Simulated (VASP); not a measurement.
# Cu3Pd (Pm-3m) in VASP: notebook

The runs below take Cu3Pd through single point, with PBEsol.

All numbers are computed with VASP 6.6.1; they aren't measurements. Logs are shortened: lines on timing, memory, paths and dates and some standing lists are left out, and cuts for length are marked.

## 1. The cell of the first run

Symmetry: Pm-3m, No. 221, cubic system. The conventional cell has a = 3.435 Å, b = 3.435 Å, c = 3.435 Å, α = 90.00°, β = 90.00°, γ = 90.00°. Cu (site symmetry 4/mmm) has 8 Cu at 2.43 Å and 4 Pd at 2.43 Å within 3.2 Å. Pd (site symmetry m-3m) has 12 Cu at 2.43 Å within 3.2 Å.

## 2. Single point, PBEsol (equal strain along all axes, cell held: -6.0 %)

INCAR reads:

```
SYSTEM = Cu3Pd
  PREC = Accurate
  ENCUT = 520
  EDIFF = 1E-6
  ISMEAR = 0
  SIGMA = 0.1
  LREAL = .False.
  LASPH = .True.
  NELM = 60
  ALGO = Fast
  ISIF = 2
  LWAVE = .False.
  LCHARG = .False.
  GGA = PS
  NBANDS = 30
```

KPOINTS reads:

```
Automatic mesh
0
Gamma
  14 14 14
  0 0 0
```

POSCAR reads:

```
Cu3Pd
1.0
    3.4345745552      0.0000000000      0.0000000000
    0.0000000000      3.4345745552      0.0000000000
    0.0000000000      0.0000000000      3.4345745552
Cu Pd
3 1
Direct
    0.0000000000      0.5000000000      0.5000000000
    0.5000000000      0.0000000000      0.5000000000
    0.5000000000      0.5000000000      0.0000000000
    0.0000000000      0.0000000000      0.0000000000
```

Potentials or basis: VASP PAW PBE potentials, release 64 (Cu, Pd).

The run is started by

```
$ cat potpaw_PBE.64/Cu/POTCAR potpaw_PBE.64/Pd/POTCAR > POTCAR
$ mpirun -np 1 vasp_std > vasp.out
```

OUTCAR:

```text
SYSTEM = Cu3Pd
   PREC = Accurate
   ENCUT = 520
   EDIFF = 1E-6
   ISMEAR = 0
   LREAL = .False.
   LASPH = .True.
   NELM = 60
   ISIF = 2
   GGA = PS

 ion  position               nearest neighbor table
   1  0.000  0.500  0.500-   2 2.43   3 2.43   4 2.43   3 2.43   4 2.43   2 2.43   4 2.43   4 2.43
                             2 2.43   3 2.43   3 2.43   2 2.43
   2  0.500  0.000  0.500-   1 2.43   3 2.43   4 2.43   3 2.43   4 2.43   1 2.43   3 2.43   3 2.43
                             1 2.43   4 2.43   4 2.43   1 2.43
   3  0.500  0.500  0.000-   1 2.43   2 2.43   4 2.43   1 2.43   2 2.43   2 2.43   4 2.43   2 2.43
                             1 2.43   4 2.43   1 2.43   4 2.43
   4  0.000  0.000  0.000-   1 2.43   2 2.43   3 2.43   1 2.43   2 2.43   1 2.43   3 2.43   1 2.43
                             2 2.43   3 2.43   2 2.43   3 2.43

  LATTYP: Found a simple cubic cell.
 ALAT       =     3.4345745552

  Lattice vectors:

 A1 = (   3.4345745552,   0.0000000000,   0.0000000000)
 A2 = (   0.0000000000,   3.4345745552,   0.0000000000)
 A3 = (   0.0000000000,   0.0000000000,   3.4345745552)

Analysis of symmetry for initial positions (statically):
=====================================================================
 Subroutine PRICEL returns:
 Original cell was already a primitive cell.

 Routine SETGRP: Setting up the symmetry group for a
 simple cubic supercell.

 Subroutine GETGRP returns: Found 48 space group operations
 (whereof 48 operations were pure point group operations)
 out of a pool of 48 trial point group operations.

The static configuration has the point symmetry O_h .

Analysis of symmetry for dynamics (positions and initial velocities):
=====================================================================
 Subroutine PRICEL returns:
 Original cell was already a primitive cell.

 Routine SETGRP: Setting up the symmetry group for a
 simple cubic supercell.

 Subroutine GETGRP returns: Found 48 space group operations
 (whereof 48 operations were pure point group operations)
 out of a pool of 48 trial point group operations.

The dynamic configuration has the point symmetry O_h .

 Subroutine INISYM returns: Found 48 space group operations
 (whereof 48 operations are pure point group operations),
 and found     1 'primitive' translations

----------------------------------------------------------------------------------------

                                     Primitive cell

  volume of cell :      40.5153

  direct lattice vectors                    reciprocal lattice vectors
     3.434574555  0.000000000  0.000000000     0.291156877  0.000000000  0.000000000
     0.000000000  3.434574555  0.000000000     0.000000000  0.291156877  0.000000000
     0.000000000  0.000000000  3.434574555     0.000000000  0.000000000  0.291156877

  length of vectors
     3.434574555  3.434574555  3.434574555     0.291156877  0.291156877  0.291156877

  position of ions in fractional coordinates (direct lattice)
     0.000000000  0.500000000  0.500000000
     0.500000000  0.000000000  0.500000000
     0.500000000  0.500000000  0.000000000
     0.000000000  0.000000000  0.000000000

  ion indices of the primitive-cell ions
   primitive index   ion index
                 1           1
                 2           2
                 3           3
                 4           4

----------------------------------------------------------------------------------------

 KPOINTS: Automatic mesh

Automatic generation of k-mesh.
 Grid dimensions read from file:
 generate k-points for:   14   14   14

 Generating k-lattice:

  Cartesian coordinates                     Fractional coordinates (reciprocal lattice)
     0.020796920  0.000000000  0.000000000     0.071428571  0.000000000  0.000000000
     0.000000000  0.020796920  0.000000000     0.000000000  0.071428571  0.000000000
     0.000000000  0.000000000  0.020796920     0.000000000  0.000000000  0.071428571

  Length of vectors
     0.020796920  0.020796920  0.020796920

  Shift w.r.t. Gamma in fractional coordinates (k-lattice)
     0.000000000  0.000000000  0.000000000

 Subroutine IBZKPT returns following result:
 ===========================================

 Found    120 irreducible k-points:

 Following reciprocal coordinates:
            Coordinates               Weight
  0.000000  0.000000  0.000000      1.000000
  0.071429  0.000000  0.000000      6.000000
  0.142857  0.000000  0.000000      6.000000
  0.214286  0.000000  0.000000      6.000000
  0.285714  0.000000  0.000000      6.000000
  0.357143  0.000000  0.000000      6.000000
[... 16 lines left out ...]
  0.285714  0.214286  0.000000     24.000000
  0.357143  0.214286  0.000000     24.000000
 [... further k-points ...]
   k-points           NKPTS =    120   k-points in BZ     NKDIM =    120   number of bands    NBANDS=     30
   number of dos      NEDOS =    301   number of ions     NIONS =      4
   total plane-waves  NPLWV =  21952
   dimension x,y,z NGX =    28 NGY =   28 NGZ =   28
   dimension x,y,z NGXF=    56 NGYF=   56 NGZF=   56
   ions per type =               3   1
   NGX,Y,Z   is equivalent  to a cutoff of  13.55, 13.55, 13.55 a.u.
   NGXF,Y,Z  is equivalent  to a cutoff of  27.11, 27.11, 27.11 a.u.
 SYSTEM =  Cu3Pd
   PREC   = accura    normal or accurate (medium, high low for compatibility)
   ISTART =      0    job   : 0-new  1-cont  2-samecut
   ICHARG =      2    charge: 1-file 2-atom 10-const
   ISPIN  =      1    spin polarized calculation?
   LNONCOLLINEAR =      F non collinear calculations
   LSORBIT =      F    spin-orbit coupling
   LASPH  =      T    aspherical Exc in radial PAW
   ENCUT  =  520.0 eV  38.22 Ry    6.18 a.u.   6.39  6.39  6.39*2*pi/ulx,y,z
   NELM   =     60;   NELMIN=  2; NELMDL= -5     # of ELM steps
   EDIFF  = 0.1E-05   stopping-criterion for ELM
   LREAL  =      F    real-space projection
   EDIFFG = 0.1E-04   stopping-criterion for IOM
   NSW    =      0    number of steps for IOM
   IBRION =     -1    ionic relax: 0-MD 1-quasi-New 2-CG
   NFREE  =      0    steps in history (QN), initial steepest desc. (CG)
   ISIF   =      2    stress and relaxation
   ISYM   =      2    0-nonsym 1-usesym 2-fastsym
   POTIM  = 0.5000    time-step for ionic-motion
   TEBEG  =    0.0;   TEEND  =   0.0 temperature during run
   PSTRESS=    0.0 pullay stress
   NELECT =      43.0000    total number of electrons
   NUPDOWN=      -1.0000    fix difference up-down
   EMIN   =  10.00;   EMAX   =-10.00  energy-range for DOS
   EFERMI =   0.00;   METHOD = LEGACY
   ISMEAR =     0;   SIGMA  =   0.10  broadening in eV -4-tet -1-fermi 0-gaus
   EFERMI_NEDOS =   21; number of points for ismear=-14 and -15
   IALGO  =     68    algorithm
   IMIX   =      4    mixing-type and parameters
     AMIX     =   0.40;   BMIX     =  1.00
     AMIX_MAG =   1.60;   BMIX_MAG =  1.00
  volume/ion in A,a.u.               =      10.13        68.35
  Fermi-wavevector in a.u.,A,eV,Ry     =   1.669903  3.155660 37.940902  2.788578
  Thomas-Fermi vector in A             =   2.755495
   LORBIT       =      0    0 simple, 1 ext, 2 COOP (PROOUT), +10 PAW based schemes
   GGA     = PS    functional components
   LHFCALC =     F    Hartree Fock is set to
   AEXX    =    0.0000 exact exchange contribution
   IVDW    =     0    specifies the selected vdW correction
   LEPSILON=     F    determine dielectric tensor
   LRPA    =     F    only Hartree local field effects (RPA)
 non-spin polarized calculation
 RMM-DIIS sequential band-by-band and
 Gauss-broadening in eV      SIGMA  =   0.10
  energy-cutoff  :      520.00
  volume of cell :       40.52
 maximum number of plane-waves:      1108
 NGX is ok and might be reduce to    28
   NGX = 13   NGY = 13   NGZ = 13

 number of electron      43.0000022 magnetization

 Free energy of the ion-electron system (eV)
  ---------------------------------------------------
  ext. energy  EPLUGINS =         0.00000000
  ---------------------------------------------------
  free energy    TOTEN  =       -18.11978186 eV

  energy without entropy =      -18.11336533  energy(sigma->0) =      -18.11657360

 E-fermi :  11.2123     XC(G=0): -14.3538

 val. band max:       11.1510057468   @ k =   0.4286   0.2857   0.2857
 cond. band min:      11.2197726776   @ k =   0.5000   0.5000   0.2143
 fundamental gap:      0.0687669308
 Fermi energy:        11.2122525617

 k-point     1 :       0.0000    0.0000    0.0000
  band No.  band energies     occupation
      1       0.7842      2.00000
      2       4.3084      2.00000
      3       4.3084      2.00000
      4       5.3073      2.00000
      5       5.3073      2.00000
      6       5.3073      2.00000
[... 22 lines left out ...]
     29      24.4990      0.00000
     30      24.4990      0.00000

 k-point     2 :       0.0714    0.0000    0.0000
  band No.  band energies     occupation
      1       0.8578      2.00000
      2       4.3463      2.00000
      3       4.3477      2.00000
      4       5.3315      2.00000
      5       5.3367      2.00000
      6       5.3367      2.00000
[... 22 lines left out ...]
     29      24.4797      0.00000
     30      24.4797      0.00000

 k-point     3 :       0.1429    0.0000    0.0000
  band No.  band energies     occupation
      1       1.0764      2.00000
      2       4.4554      2.00000
      3       4.4563      2.00000
      4       5.4028      2.00000
      5       5.4247      2.00000
      6       5.4247      2.00000
[... 22 lines left out ...]
     29      24.2791      0.00000
     30      24.2791      0.00000

 k-point     4 :       0.2143    0.0000    0.0000
  band No.  band energies     occupation
      1       1.4326      2.00000
      2       4.5945      2.00000
      3       4.6263      2.00000
      4       5.5172      2.00000
      5       5.5705      2.00000
      6       5.5705      2.00000
[... 616 lines left out ...]
     29      24.6281      0.00000
     30      24.9331      0.00000

 k-point    23 :       0.2857    0.2143    0.0000
  band No.  band energies     occupation
      1       2.4927      2.00000
      2       5.0112      2.00000
      3       5.1832      2.00000
      4       5.8031      2.00000
      5       5.9011      2.00000
      6       6.0103      2.00000
[... 22 lines left out ...]
     29      24.8870      0.00000
     30      25.3738      0.00000

 k-point    24 :       0.3571    0.2143    0.0000
  band No.  band energies     occupation
      1       3.0335      2.00000
      2       4.9976      2.00000
      3       5.3865      2.00000
      4       5.9609      2.00000
      5       6.0472      2.00000
      6       6.2104      2.00000
[... 22 lines left out ...]
     29      25.1164      0.00000
     30      26.0668      0.00000

 [... further k-points ...]
[... 5 lines left out ...]
  --------------------------------------------------------------------------------------
  -------------------------------------------------------------------------------------
  Total       13.4111847     13.4111847     13.4111847      0.0000000     -0.0000000      0.0000000
  in kB      530.3454924    530.3454924    530.3454924      0.0000000     -0.0000000      0.0000000
  external PRESSURE =     530.3454924 kB  Pullay stress =       0.0000000 kB

 VOLUME and BASIS-vectors are now :
 -----------------------------------------------------------------------------
  energy-cutoff  :      520.00
  volume of cell :       40.52
      direct lattice vectors                 reciprocal lattice vectors
     3.434574555  0.000000000  0.000000000     0.291156877  0.000000000  0.000000000
     0.000000000  3.434574555  0.000000000     0.000000000  0.291156877  0.000000000
     0.000000000  0.000000000  3.434574555     0.000000000  0.000000000  0.291156877

 POSITION                                       TOTAL-FORCE (eV/Angst)
 -----------------------------------------------------------------------------------
      0.00000      1.71729      1.71729         0.000000      0.000000      0.000000
      1.71729      0.00000      1.71729         0.000000      0.000000      0.000000
      1.71729      1.71729      0.00000         0.000000      0.000000      0.000000
      0.00000      0.00000      0.00000         0.000000      0.000000      0.000000
 -----------------------------------------------------------------------------------
    total drift:                                0.000000      0.000000      0.000000

  FREE ENERGIE OF THE ION-ELECTRON SYSTEM (eV)
  ---------------------------------------------------
  free  energy   TOTEN  =       -18.1197818620 eV

  energy  without entropy=      -18.1133653292  energy(sigma->0) =      -18.11657360
```

Run time: 5.9 min. Hardware: 1 thread of Intel Xeon 8259CL, shared host; peak memory 0.25 GiB.

What came out:

- Free energy: -18.1198 eV
- Pressure: 53.0 GPa
- Band gap on the k mesh: zero (an odd number of electrons rules out a gap without spin polarisation)

Caveat: the cell differs from its parent crystal (equal strain along all axes, cell held: -6.0 %); the cell stands under pressure; the PAW data sets were made with another functional, which shifts forces and pressure a little.

[end of part 1 of 2]

The gap in the log of VASP goes by the Fermi energy; the results here count the filled bands.